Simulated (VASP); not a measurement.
# Cu3Pt (Pm-3m) in VASP: settings compared, part 2 of 2

VASP 6.6.1.

## 3. Single point, PBEsol

The input, INCAR:

```
  ALGO = Normal
  EDIFF = 1E-6
  ENCUT = 520
  GGA = PS
  ISIF = 2
  ISMEAR = -1
  LASPH = True
  LCHARG = False
  LREAL = False
  LWAVE = False
  NBANDS = 30
  NELM = 60
  PREC = Accurate
  SIGMA = 0.05
```

The input, KPOINTS:

```
k-points
0
Gamma
  7 7 7
```

The input, POSCAR:

```
Cu3Pt
1.0
    3.7100000000      0.0000000000      0.0000000000
    0.0000000000      3.7100000000      0.0000000000
    0.0000000000      0.0000000000      3.7100000000
Cu Pt
3 1
Direct
    0.0000000000      0.5000000000      0.5000000000
    0.5000000000      0.0000000000      0.5000000000
    0.5000000000      0.5000000000      0.0000000000
    0.0000000000      0.0000000000      0.0000000000
```

Potentials or basis: VASP PAW PBE potentials, release 64 (Cu, Pt).

Command:

```bash
$ cat potpaw_PBE.64/Cu/POTCAR potpaw_PBE.64/Pt/POTCAR > POTCAR
$ mpirun -np 1 vasp_std > vasp.out
```

OUTCAR:

```text
EDIFF = 1E-6
   ENCUT = 520
   GGA = PS
   ISIF = 2
   ISMEAR = -1
   LASPH = True
   LREAL = False
   NELM = 60
   PREC = Accurate

 ion  position               nearest neighbor table
   1  0.000  0.500  0.500-   2 2.62   3 2.62   4 2.62   3 2.62   4 2.62   2 2.62   4 2.62   4 2.62
                             2 2.62   3 2.62   3 2.62   2 2.62
   2  0.500  0.000  0.500-   1 2.62   3 2.62   4 2.62   3 2.62   4 2.62   1 2.62   3 2.62   3 2.62
                             1 2.62   4 2.62   4 2.62   1 2.62
   3  0.500  0.500  0.000-   1 2.62   2 2.62   4 2.62   1 2.62   2 2.62   2 2.62   4 2.62   2 2.62
                             1 2.62   4 2.62   1 2.62   4 2.62
   4  0.000  0.000  0.000-   1 2.62   2 2.62   3 2.62   1 2.62   2 2.62   1 2.62   3 2.62   1 2.62
                             2 2.62   3 2.62   2 2.62   3 2.62

  LATTYP: Found a simple cubic cell.
 ALAT       =     3.7100000000

  Lattice vectors:

 A1 = (   3.7100000000,   0.0000000000,   0.0000000000)
 A2 = (   0.0000000000,   3.7100000000,   0.0000000000)
 A3 = (   0.0000000000,   0.0000000000,   3.7100000000)

Analysis of symmetry for initial positions (statically):
=====================================================================
 Subroutine PRICEL returns:
 Original cell was already a primitive cell.

 Routine SETGRP: Setting up the symmetry group for a
 simple cubic supercell.

 Subroutine GETGRP returns: Found 48 space group operations
 (whereof 48 operations were pure point group operations)
 out of a pool of 48 trial point group operations.

The static configuration has the point symmetry O_h .

Analysis of symmetry for dynamics (positions and initial velocities):
=====================================================================
 Subroutine PRICEL returns:
 Original cell was already a primitive cell.

 Routine SETGRP: Setting up the symmetry group for a
 simple cubic supercell.

 Subroutine GETGRP returns: Found 48 space group operations
 (whereof 48 operations were pure point group operations)
 out of a pool of 48 trial point group operations.

The dynamic configuration has the point symmetry O_h .

 Subroutine INISYM returns: Found 48 space group operations
 (whereof 48 operations are pure point group operations),
 and found     1 'primitive' translations

----------------------------------------------------------------------------------------

                                     Primitive cell

  volume of cell :      51.0648

  direct lattice vectors                    reciprocal lattice vectors
     3.710000000  0.000000000  0.000000000     0.269541779  0.000000000  0.000000000
     0.000000000  3.710000000  0.000000000     0.000000000  0.269541779  0.000000000
     0.000000000  0.000000000  3.710000000     0.000000000  0.000000000  0.269541779

  length of vectors
     3.710000000  3.710000000  3.710000000     0.269541779  0.269541779  0.269541779

  position of ions in fractional coordinates (direct lattice)
     0.000000000  0.500000000  0.500000000
     0.500000000  0.000000000  0.500000000
     0.500000000  0.500000000  0.000000000
     0.000000000  0.000000000  0.000000000

  ion indices of the primitive-cell ions
   primitive index   ion index
                 1           1
                 2           2
                 3           3
[... 25 lines left out ...]

 Found     20 irreducible k-points:

 Following reciprocal coordinates:
            Coordinates               Weight
  0.000000  0.000000  0.000000      1.000000
  0.142857  0.000000  0.000000      6.000000
  0.285714  0.000000  0.000000      6.000000
  0.428571  0.000000  0.000000      6.000000
  0.142857  0.142857  0.000000     12.000000
  0.285714  0.142857  0.000000     24.000000
[... 12 lines left out ...]
  0.428571  0.428571  0.285714     24.000000
  0.428571  0.428571  0.428571      8.000000
   k-points           NKPTS =     20   k-points in BZ     NKDIM =     20   number of bands    NBANDS=     30
   number of dos      NEDOS =    301   number of ions     NIONS =      4
   total plane-waves  NPLWV =  21952
   dimension x,y,z NGX =    28 NGY =   28 NGZ =   28
   dimension x,y,z NGXF=    56 NGYF=   56 NGZF=   56
   ions per type =               3   1
   NGX,Y,Z   is equivalent  to a cutoff of  12.55, 12.55, 12.55 a.u.
   NGXF,Y,Z  is equivalent  to a cutoff of  25.09, 25.09, 25.09 a.u.
 SYSTEM =  unknown system
   PREC   = accura    normal or accurate (medium, high low for compatibility)
   ISTART =      0    job   : 0-new  1-cont  2-samecut
   ICHARG =      2    charge: 1-file 2-atom 10-const
   ISPIN  =      1    spin polarized calculation?
   LNONCOLLINEAR =      F non collinear calculations
   LSORBIT =      F    spin-orbit coupling
   LASPH  =      T    aspherical Exc in radial PAW
   ENCUT  =  520.0 eV  38.22 Ry    6.18 a.u.   6.90  6.90  6.90*2*pi/ulx,y,z
   NELM   =     60;   NELMIN=  2; NELMDL= -5     # of ELM steps
   EDIFF  = 0.1E-05   stopping-criterion for ELM
   LREAL  =      F    real-space projection
   EDIFFG = 0.1E-04   stopping-criterion for IOM
   NSW    =      0    number of steps for IOM
   IBRION =     -1    ionic relax: 0-MD 1-quasi-New 2-CG
   NFREE  =      0    steps in history (QN), initial steepest desc. (CG)
   ISIF   =      2    stress and relaxation
   ISYM   =      2    0-nonsym 1-usesym 2-fastsym
   POTIM  = 0.5000    time-step for ionic-motion
   TEBEG  =    0.0;   TEEND  =   0.0 temperature during run
   PSTRESS=    0.0 pullay stress
   NELECT =      43.0000    total number of electrons
   NUPDOWN=      -1.0000    fix difference up-down
   EMIN   =  10.00;   EMAX   =-10.00  energy-range for DOS
   EFERMI =   0.00;   METHOD = LEGACY
   ISMEAR =    -1;   SIGMA  =   0.05  broadening in eV -4-tet -1-fermi 0-gaus
   EFERMI_NEDOS =   21; number of points for ismear=-14 and -15
   IALGO  =     38    algorithm
   IMIX   =      4    mixing-type and parameters
     AMIX     =   0.40;   BMIX     =  1.00
     AMIX_MAG =   1.60;   BMIX_MAG =  1.00
  volume/ion in A,a.u.               =      12.77        86.15
  Fermi-wavevector in a.u.,A,eV,Ry     =   1.545932  2.921388 32.516645  2.389906
  Thomas-Fermi vector in A             =   2.651240
   LORBIT       =      0    0 simple, 1 ext, 2 COOP (PROOUT), +10 PAW based schemes
   GGA     = PS    functional components
   LHFCALC =     F    Hartree Fock is set to
   AEXX    =    0.0000 exact exchange contribution
   IVDW    =     0    specifies the selected vdW correction
   LEPSILON=     F    determine dielectric tensor
   LRPA    =     F    only Hartree local field effects (RPA)
 non-spin polarized calculation
  energy-cutoff  :      520.00
  volume of cell :       51.06
 maximum number of plane-waves:      1388
 NGX is ok and might be reduce to    28
   NGX = 13   NGY = 13   NGZ = 13

 number of electron      43.0000101 magnetization

 Free energy of the ion-electron system (eV)
  ---------------------------------------------------
  ext. energy  EPLUGINS =         0.00000000
  ---------------------------------------------------
  free energy    TOTEN  =       -20.38536051 eV

  energy without entropy =      -20.36719884  energy(sigma->0) =      -20.37627967

 E-fermi :   8.0211     XC(G=0): -13.0432

 val. band max:        7.9777150694   @ k =   0.2857   0.1429   0.0000
 cond. band min:       8.0240136852   @ k =   0.4286   0.4286   0.0000
 fundamental gap:      0.0462986158
 Fermi energy:         8.0211214650

 k-point     1 :       0.0000    0.0000    0.0000
  band No.  band energies     occupation
      1      -1.2191      2.00000
      2       2.6013      2.00000
      3       2.6013      2.00000
      4       3.4627      2.00000
      5       3.4627      2.00000
      6       3.4627      2.00000
[... 649 lines left out ...]
     29      26.0737      0.00000
     30      26.0747      0.00000

------------------------ aborting loop because EDIFF is reached ----------------------------------------

  FORCE on cell =-STRESS in cart. coord.  units (eV):
  Direction    XX          YY          ZZ          XY          YZ          ZX
  --------------------------------------------------------------------------------------
  -------------------------------------------------------------------------------------
  Total       -1.7920270     -1.7920270     -1.7920270     -0.0000000     -0.0000000     -0.0000000
  in kB      -56.2255100    -56.2255100    -56.2255100     -0.0000000     -0.0000000     -0.0000000
  external PRESSURE =     -56.2255100 kB  Pullay stress =       0.0000000 kB

 VOLUME and BASIS-vectors are now :
 -----------------------------------------------------------------------------
  energy-cutoff  :      520.00
  volume of cell :       51.06
      direct lattice vectors                 reciprocal lattice vectors
     3.710000000  0.000000000  0.000000000     0.269541779  0.000000000  0.000000000
     0.000000000  3.710000000  0.000000000     0.000000000  0.269541779  0.000000000
     0.000000000  0.000000000  3.710000000     0.000000000  0.000000000  0.269541779

 POSITION                                       TOTAL-FORCE (eV/Angst)
 -----------------------------------------------------------------------------------
      0.00000      1.85500      1.85500         0.000000      0.000000      0.000000
      1.85500      0.00000      1.85500         0.000000      0.000000      0.000000
      1.85500      1.85500      0.00000         0.000000      0.000000      0.000000
      0.00000      0.00000      0.00000         0.000000      0.000000      0.000000
 -----------------------------------------------------------------------------------
    total drift:                                0.000000      0.000000      0.000000

  FREE ENERGIE OF THE ION-ELECTRON SYSTEM (eV)
  ---------------------------------------------------
  free  energy   TOTEN  =       -20.3853605088 eV

  energy  without entropy=      -20.3671988358  energy(sigma->0) =      -20.37627967
```

It took 54 s on 1 thread of AMD EPYC 7R13, shared host; peak memory 0.14 GiB.

What came out:

| Item | Value |
| --- | --- |
| Free energy | -20.3854 eV |
| Pressure | -5.6 GPa |
| Band gap on the k mesh | zero (an odd number of electrons rules out a gap without spin polarisation) |

Levels at points of the mesh, in eV from the Fermi level:
```
           k point  band 17  band 18  band 19  band 20  band 21  band 22  band 23  band 24  band 25  band 26
(0.00, 0.00, 0.00)    -0.67    -0.67    -0.12    -0.12    -0.12     1.84     1.84     1.84     7.08     8.84
```

Caveat: the cell stands under tension; the PAW data sets were made with another functional, which shifts forces and pressure a little; spin-orbit coupling is left out, which moves the levels of the heavy elements.

## 4. Single point, BLYP

The input, INCAR:

```
PREC = Accurate ; ENCUT = 520
EDIFF = 1E-6 ; ISMEAR = -1
SIGMA = 0.05 ; LREAL = F
LASPH = T ; NELM = 60
ALGO = Normal ; ISIF = 2
LWAVE = F ; LCHARG = F
GGA = B5 ; ALDAX = 1.0
AGGAX = 1.0 ; AGGAC = 1.0
ALDAC = 0.0 ; NBANDS = 30
```

The input, KPOINTS:

```
regular mesh
0
Gamma
  7 7 7
```

POSCAR is that of step 3.

Command:

```bash
$ cat potpaw_PBE.64/Cu/POTCAR potpaw_PBE.64/Pt/POTCAR > POTCAR
$ mpirun -np 1 vasp_std > vasp.out
```

It took 1.7 min on 1 thread of AMD EPYC 7R13, shared host; peak memory 0.14 GiB.

It converged, with:

```yaml
Free_energy: -14.3995 eV
Pressure: 13.4 GPa
Band_gap_on_the_k_mesh: zero (an odd number of electrons rules out a gap without spin polarisation)
```

Levels at points of the mesh, in eV from the Fermi level:
```tsv
k point	band 18	band 19	band 20	band 21	band 22	band 23	band 24	band 25
(0.00, 0.00, 0.00)	-0.76	-0.17	-0.17	-0.17	2.01	2.01	2.01	7.19
```

Caveat: the cell stands under pressure; the PAW data sets were made with another functional, which shifts forces and pressure a little; spin-orbit coupling is left out, which moves the levels of the heavy elements.

## 5. Summary

```csv
level,potentials or basis,gap on the mesh (eV),pressure (GPa)
LDA,"VASP PAW LDA potentials, release 64 (Cu, Pt)",none,-11.3
PBEsol,"VASP PAW PBE potentials, release 64 (Cu, Pt)",none,-5.6
BLYP,"VASP PAW PBE potentials, release 64 (Cu, Pt)",none,13.4
```

Alike in all rows: task single point; no spin polarisation; cell as given; k mesh 7 × 7 × 7; cutoff (eV) 520; smearing fermi-dirac 0.05 eV.

Caveats: spin-orbit coupling is left out, which moves the levels of the heavy elements; the cell stands under tension (at least some runs); the PAW data sets were made with another functional, which shifts forces and pressure a little (at least some runs); the cell stands under pressure (at least some runs).

Total energies depend on the potentials used, so only differences within one code and one set of settings carry meaning.
